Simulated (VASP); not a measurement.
# ScB2 (Fd-3m) in VASP: further runs

Runs on ScB2. Level: r2SCAN. Tasks: single point.

All numbers are computed with VASP 6.6.1; they aren't measurements. Logs are shortened: lines on timing, memory, paths and dates and some standing lists are left out, and cuts for length are marked.

**1. The crystal as given**

Symmetry: Fd-3m, No. 227, cubic system. Conventional cell: a = 6.112 Å, b = 6.112 Å, c = 6.112 Å, α = 90.00°, β = 90.00°, γ = 90.00°. Around Sc (site symmetry -43m) lie 12 B at 2.53 Å and 4 Sc at 2.65 Å. Around B (site symmetry -3m) lie 6 B at 2.16 Å.

The cell comes from a database or a generator and needn't be the stable form of this composition.

**2. Single point, r2SCAN**

POSCAR

```
ScB2
1.0
    0.0000000000      3.0559251819      3.0559251819
    3.0559251819      0.0000000000      3.0559251819
    3.0559251819      3.0559251819      0.0000000000
Sc B
2 4
Direct
    0.2500000000      0.2500000000      0.2500000000
    0.0000000000      0.0000000000      0.0000000000
    0.6250000000      0.6250000000      0.6250000000
    0.1250000000      0.6250000000      0.6250000000
    0.6250000000      0.1250000000      0.6250000000
    0.6250000000      0.6250000000      0.1250000000
```

INCAR.step1

```
SYSTEM = ScB2
ALGO = Normal
EDIFF = 1E-4
ENCUT = 520
GGA = PE
ISMEAR = -1
LASPH = .TRUE.
LCHARG = .FALSE.
LREAL = .FALSE.
LWAVE = .TRUE.
NBANDS = 26
NELM = 60
PREC = Accurate
SIGMA = 0.1
```

INCAR.step2

```
SYSTEM = ScB2
ALGO = Normal
EDIFF = 1E-6
ENCUT = 520
ISIF = 2
ISMEAR = -1
ISTART = 1
LASPH = .TRUE.
LCHARG = .FALSE.
LMIXTAU = .TRUE.
LREAL = .FALSE.
LWAVE = .FALSE.
METAGGA = R2SCAN
NBANDS = 26
NELM = 60
PREC = Accurate
SIGMA = 0.1
```

KPOINTS

```
k-points
0
G
  6 6 6
  0 0 0
```

Potentials or basis: VASP PAW PBE potentials, release 64 (Sc_sv, B).

On the command line:

```console
cat potpaw_PBE.64/Sc_sv/POTCAR potpaw_PBE.64/B/POTCAR > POTCAR
cp INCAR.step1 INCAR
mpirun -np 1 vasp_std > vasp.out
cp INCAR.step2 INCAR
mpirun -np 1 vasp_std > vasp.out
```

OUTCAR:

```text
SYSTEM = ScB2
   EDIFF = 1E-6
   ENCUT = 520
   ISIF = 2
   ISMEAR = -1
   ISTART = 1
   LASPH = .TRUE.
   LREAL = .FALSE.
   METAGGA = R2SCAN
   NELM = 60
   PREC = Accurate

 ion  position               nearest neighbor table
   1  0.250  0.250  0.250-   4 2.53   5 2.53   6 2.53   3 2.53   3 2.53   3 2.53   4 2.53   4 2.53
                             6 2.53   5 2.53   5 2.53   6 2.53   2 2.65   2 2.65   2 2.65   2 2.65
   2  0.000  0.000  0.000-   4 2.53   5 2.53   3 2.53   3 2.53   3 2.53   6 2.53   6 2.53   4 2.53
                             5 2.53   5 2.53   4 2.53   6 2.53   1 2.65   1 2.65   1 2.65   1 2.65
   3  0.625  0.625  0.625-   4 2.16   5 2.16   6 2.16   6 2.16   5 2.16   4 2.16   2 2.53   1 2.53
                             2 2.53   1 2.53   2 2.53   1 2.53
   4  0.125  0.625  0.625-   3 2.16   6 2.16   5 2.16   3 2.16   5 2.16   6 2.16   1 2.53   2 2.53
                             1 2.53   2 2.53   1 2.53   2 2.53
   5  0.625  0.125  0.625-   3 2.16   6 2.16   3 2.16   4 2.16   6 2.16   4 2.16   1 2.53   2 2.53
                             2 2.53   1 2.53   2 2.53   1 2.53
   6  0.625  0.625  0.125-   3 2.16   3 2.16   4 2.16   5 2.16   5 2.16   4 2.16   1 2.53   2 2.53
                             2 2.53   1 2.53   2 2.53   1 2.53

  LATTYP: Found a face centered cubic cell.
 ALAT       =     6.1118503638

  Lattice vectors:

 A1 = (   0.0000000000,   3.0559251819,   3.0559251819)
 A2 = (   3.0559251819,   0.0000000000,   3.0559251819)
 A3 = (   3.0559251819,   3.0559251819,   0.0000000000)

Analysis of symmetry for initial positions (statically):
=====================================================================
 Subroutine PRICEL returns:
 Original cell was already a primitive cell.

 Routine SETGRP: Setting up the symmetry group for a
 face centered cubic supercell.

 Subroutine GETGRP returns: Found 48 space group operations
 (whereof 24 operations were pure point group operations)
 out of a pool of 48 trial point group operations.

The static configuration has the point symmetry T_d .
 The point group associated with its full space group is O_h .

Analysis of symmetry for dynamics (positions and initial velocities):
=====================================================================
 Subroutine PRICEL returns:
 Original cell was already a primitive cell.

 Routine SETGRP: Setting up the symmetry group for a
 face centered cubic supercell.

 Subroutine GETGRP returns: Found 48 space group operations
 (whereof 24 operations were pure point group operations)
 out of a pool of 48 trial point group operations.

The dynamic configuration has the point symmetry T_d .
 The point group associated with its full space group is O_h .

 Subroutine INISYM returns: Found 48 space group operations
 (whereof 24 operations are pure point group operations),
 and found     1 'primitive' translations

----------------------------------------------------------------------------------------

                                     Primitive cell

  volume of cell :      57.0766

  direct lattice vectors                    reciprocal lattice vectors
     0.000000000  3.055925182  3.055925182    -0.163616571  0.163616571  0.163616571
     3.055925182  0.000000000  3.055925182     0.163616571 -0.163616571  0.163616571
     3.055925182  3.055925182  0.000000000     0.163616571  0.163616571 -0.163616571

  length of vectors
     4.321730838  4.321730838  4.321730838     0.283392214  0.283392214  0.283392214

  position of ions in fractional coordinates (direct lattice)
     0.250000000  0.250000000  0.250000000
     0.000000000  0.000000000  0.000000000
     0.625000000  0.625000000  0.625000000
     0.125000000  0.625000000  0.625000000
     0.625000000  0.125000000  0.625000000
     0.625000000  0.625000000  0.125000000

  ion indices of the primitive-cell ions
   primitive index   ion index
                 1           1
                 2           2
                 3           3
                 4           4
                 5           5
                 6           6

----------------------------------------------------------------------------------------

 KPOINTS: k-points

Automatic generation of k-mesh.
 Grid dimensions read from file:
 generate k-points for:    6    6    6

 Generating k-lattice:

  Cartesian coordinates                     Fractional coordinates (reciprocal lattice)
    -0.027269429  0.027269429  0.027269429     0.166666667  0.000000000  0.000000000
     0.027269429 -0.027269429  0.027269429     0.000000000  0.166666667  0.000000000
     0.027269429  0.027269429 -0.027269429     0.000000000  0.000000000  0.166666667

  Length of vectors
     0.047232036  0.047232036  0.047232036

  Shift w.r.t. Gamma in fractional coordinates (k-lattice)
     0.000000000  0.000000000  0.000000000

 Subroutine IBZKPT returns following result:
 ===========================================

 Found     16 irreducible k-points:

 Following reciprocal coordinates:
            Coordinates               Weight
  0.000000  0.000000  0.000000      1.000000
  0.166667  0.000000  0.000000      8.000000
  0.333333  0.000000  0.000000      8.000000
  0.500000  0.000000  0.000000      4.000000
  0.166667  0.166667  0.000000      6.000000
  0.333333  0.166667  0.000000     24.000000
[... 8 lines left out ...]
 -0.333333  0.333333  0.166667     24.000000
 -0.333333  0.500000  0.166667     12.000000
   k-points           NKPTS =     16   k-points in BZ     NKDIM =     16   number of bands    NBANDS=     26
   number of dos      NEDOS =    301   number of ions     NIONS =      6
   total plane-waves  NPLWV =  32768
   dimension x,y,z NGX =    32 NGY =   32 NGZ =   32
   dimension x,y,z NGXF=    64 NGYF=   64 NGZF=   64
   ions per type =               2   4
   NGX,Y,Z   is equivalent  to a cutoff of  12.31, 12.31, 12.31 a.u.
   NGXF,Y,Z  is equivalent  to a cutoff of  24.62, 24.62, 24.62 a.u.
 SYSTEM =  ScB2
   PREC   = accura    normal or accurate (medium, high low for compatibility)
   ISTART =      1    job   : 0-new  1-cont  2-samecut
   ICHARG =      0    charge: 1-file 2-atom 10-const
   ISPIN  =      1    spin polarized calculation?
   LNONCOLLINEAR =      F non collinear calculations
   LSORBIT =      F    spin-orbit coupling
   LASPH  =      T    aspherical Exc in radial PAW
   ENCUT  =  520.0 eV  38.22 Ry    6.18 a.u.   8.04  8.04  8.04*2*pi/ulx,y,z
   NELM   =     60;   NELMIN=  2; NELMDL=  0     # of ELM steps
   EDIFF  = 0.1E-05   stopping-criterion for ELM
   LREAL  =      F    real-space projection
   EDIFFG = 0.1E-04   stopping-criterion for IOM
   NSW    =      0    number of steps for IOM
   IBRION =     -1    ionic relax: 0-MD 1-quasi-New 2-CG
   NFREE  =      0    steps in history (QN), initial steepest desc. (CG)
   ISIF   =      2    stress and relaxation
   ISYM   =      2    0-nonsym 1-usesym 2-fastsym
   POTIM  = 0.5000    time-step for ionic-motion
   TEBEG  =    0.0;   TEEND  =   0.0 temperature during run
   PSTRESS=    0.0 pullay stress
   NELECT =      34.0000    total number of electrons
   NUPDOWN=      -1.0000    fix difference up-down
   EMIN   =  10.00;   EMAX   =-10.00  energy-range for DOS
   EFERMI =   0.00;   METHOD = LEGACY
   ISMEAR =    -1;   SIGMA  =   0.10  broadening in eV -4-tet -1-fermi 0-gaus
   EFERMI_NEDOS =   21; number of points for ismear=-14 and -15
   IALGO  =     38    algorithm
   IMIX   =      4    mixing-type and parameters
     AMIX     =   0.40;   BMIX     =  1.00
     AMIX_MAG =   1.60;   BMIX_MAG =  1.00
  volume/ion in A,a.u.               =       9.51        64.20
  Fermi-wavevector in a.u.,A,eV,Ry     =   1.377469  2.603038 25.815968  1.897420
  Thomas-Fermi vector in A             =   2.502619
   LORBIT       =      0    0 simple, 1 ext, 2 COOP (PROOUT), +10 PAW based schemes
   METAGGA = R2SCAN    functional components
   LHFCALC =     F    Hartree Fock is set to
   AEXX    =    0.0000 exact exchange contribution
   IVDW    =     0    specifies the selected vdW correction
   LEPSILON=     F    determine dielectric tensor
   LRPA    =     F    only Hartree local field effects (RPA)
 non-spin polarized calculation
  energy-cutoff  :      520.00
  volume of cell :       57.08
 maximum number of plane-waves:      1572
   NGX = 17   NGY = 17   NGZ = 17

 number of electron      33.9999992 magnetization

 Free energy of the ion-electron system (eV)
  ---------------------------------------------------
  ext. energy  EPLUGINS =         0.00000000
  ---------------------------------------------------
  free energy    TOTEN  =       -51.70858804 eV

  energy without entropy =      -51.64917420  energy(sigma->0) =      -51.67888112

 E-fermi :   7.2533     XC(G=0): -13.1979

 val. band max:        7.2163528632   @ k =   0.5000   0.3333   0.0000
 cond. band min:       7.4199679625   @ k =   0.3333   0.1667   0.0000
 fundamental gap:      0.2036150993
 Fermi energy:         7.2532519149

 k-point     1 :       0.0000    0.0000    0.0000
  band No.  band energies     occupation
      1     -43.2731      2.00000
      2     -42.8340      2.00000
      3     -21.2166      2.00000
      4     -21.2166      2.00000
      5     -21.2166      2.00000
      6     -20.5901      2.00000
[... 18 lines left out ...]
     25      14.4107      0.00000
     26      14.4107      0.00000

 k-point     2 :       0.1667    0.0000    0.0000
  band No.  band energies     occupation
      1     -43.2516      2.00000
      2     -42.8558      2.00000
      3     -21.2482      2.00000
      4     -21.2481      2.00000
      5     -21.2418      2.00000
      6     -20.5825      2.00000
[... 18 lines left out ...]
     25      13.6259      0.00000
[... 376 lines left out ...]
     25      12.6476      0.00000
     26      13.2620      0.00000

 k-point    16 :      -0.3333    0.5000    0.1667
  band No.  band energies     occupation
      1     -43.0542      2.00000
      2     -43.0542      2.00000
      3     -21.4529      2.00000
      4     -21.4528      2.00000
      5     -20.9268      2.00000
      6     -20.9268      2.00000
[... 18 lines left out ...]
     25      13.0689      0.00000
     26      13.0689      0.00000

------------------------ aborting loop because EDIFF is reached ----------------------------------------

  FORCE on cell =-STRESS in cart. coord.  units (eV):
  Direction    XX          YY          ZZ          XY          YZ          ZX
  --------------------------------------------------------------------------------------
  -------------------------------------------------------------------------------------
  Total        0.3940881      0.3940881      0.3940881     -0.0000000     -0.0000000      0.0000000
  in kB       11.0623082     11.0623082     11.0623082     -0.0000000     -0.0000000      0.0000000
  external PRESSURE =      11.0623082 kB  Pullay stress =       0.0000000 kB

 VOLUME and BASIS-vectors are now :
 -----------------------------------------------------------------------------
  energy-cutoff  :      520.00
  volume of cell :       57.08
      direct lattice vectors                 reciprocal lattice vectors
     0.000000000  3.055925182  3.055925182    -0.163616571  0.163616571  0.163616571
     3.055925182  0.000000000  3.055925182     0.163616571 -0.163616571  0.163616571
     3.055925182  3.055925182  0.000000000     0.163616571  0.163616571 -0.163616571

 POSITION                                       TOTAL-FORCE (eV/Angst)
 -----------------------------------------------------------------------------------
      1.52796      1.52796      1.52796         0.000000      0.000000     -0.000000
      0.00000      0.00000      0.00000        -0.000000     -0.000000      0.000000
      3.81991      3.81991      3.81991        -0.000000     -0.000000     -0.000000
      3.81991      2.29194      2.29194        -0.000000     -0.000000     -0.000000
      2.29194      3.81991      2.29194        -0.000000     -0.000000     -0.000000
      2.29194      2.29194      3.81991        -0.000000     -0.000000     -0.000000
 -----------------------------------------------------------------------------------
    total drift:                               -0.000000     -0.000000      0.000000

  FREE ENERGIE OF THE ION-ELECTRON SYSTEM (eV)
  ---------------------------------------------------
  free  energy   TOTEN  =       -51.7085880428 eV

  energy  without entropy=      -51.6491742023  energy(sigma->0) =      -51.67888112
```

It took 36 s on 1 thread of Intel Xeon 6975P-C (Granite Rapids), shared host; peak memory 0.19 GiB.

Results:

```
Free energy            : -51.7086 eV
Pressure               : 1.1 GPa
Band gap on the k mesh : none (metal or under the smearing width)
```

Caveat: the PAW data sets were made with another functional, which shifts forces and pressure a little.

**3. Single point, r2SCAN**

POSCAR is that of step 2.

INCAR.step1

```
PREC = Accurate
ENCUT = 520
ISMEAR = -1
SIGMA = 0.1
LREAL = False
LASPH = True
NELM = 80
NBANDS = 26
GGA = PE
ALGO = Normal
EDIFF = 1E-4
LWAVE = True
LCHARG = False
```

INCAR.step2

```
PREC = Accurate
ENCUT = 520
EDIFF = 1E-7
ISMEAR = -1
SIGMA = 0.1
LREAL = False
LASPH = True
NELM = 80
ALGO = Normal
ISIF = 2
LWAVE = False
LCHARG = True
METAGGA = R2SCAN
LMIXTAU = True
LELF = True
LVHAR = True
NBANDS = 26
ISTART = 1
```

KPOINTS

```
Automatic mesh
0
Gamma
  6 6 6
```

Potentials or basis: VASP PAW PBE potentials, release 64 (Sc_sv, B).

On the command line:

```console
cat potpaw_PBE.64/Sc_sv/POTCAR potpaw_PBE.64/B/POTCAR > POTCAR
cp INCAR.step1 INCAR
mpirun -np 1 vasp_std > vasp.out
cp INCAR.step2 INCAR
mpirun -np 1 vasp_std > vasp.out
```

Run time: 36 s. Hardware: 1 thread of Intel Xeon 6975P-C (Granite Rapids), shared host; peak memory 0.19 GiB.

Results (log left out):

| Item | Value |
| --- | --- |
| Free energy | -51.7086 eV |
| Pressure | 1.1 GPa |
| Band gap on the k mesh | none (metal or under the smearing width) |

Levels at points of the mesh, in eV from the Fermi level:
```
           k point  band 14  band 15  band 16  band 17  band 18  band 19  band 20  band 21
(0.00, 0.00, 0.00)    -3.84    -3.84    -3.35    -3.35    -3.35     4.26     4.26     4.26
(0.50, 0.00, 0.00)    -3.19    -3.19    -0.25    -0.25     0.97     3.26     3.26     4.07
(0.50, 0.50, 0.00)    -4.74    -0.31    -0.31     1.33     1.33     1.51     1.51     1.51
```

Caveat: the PAW data sets were made with another functional, which shifts forces and pressure a little.
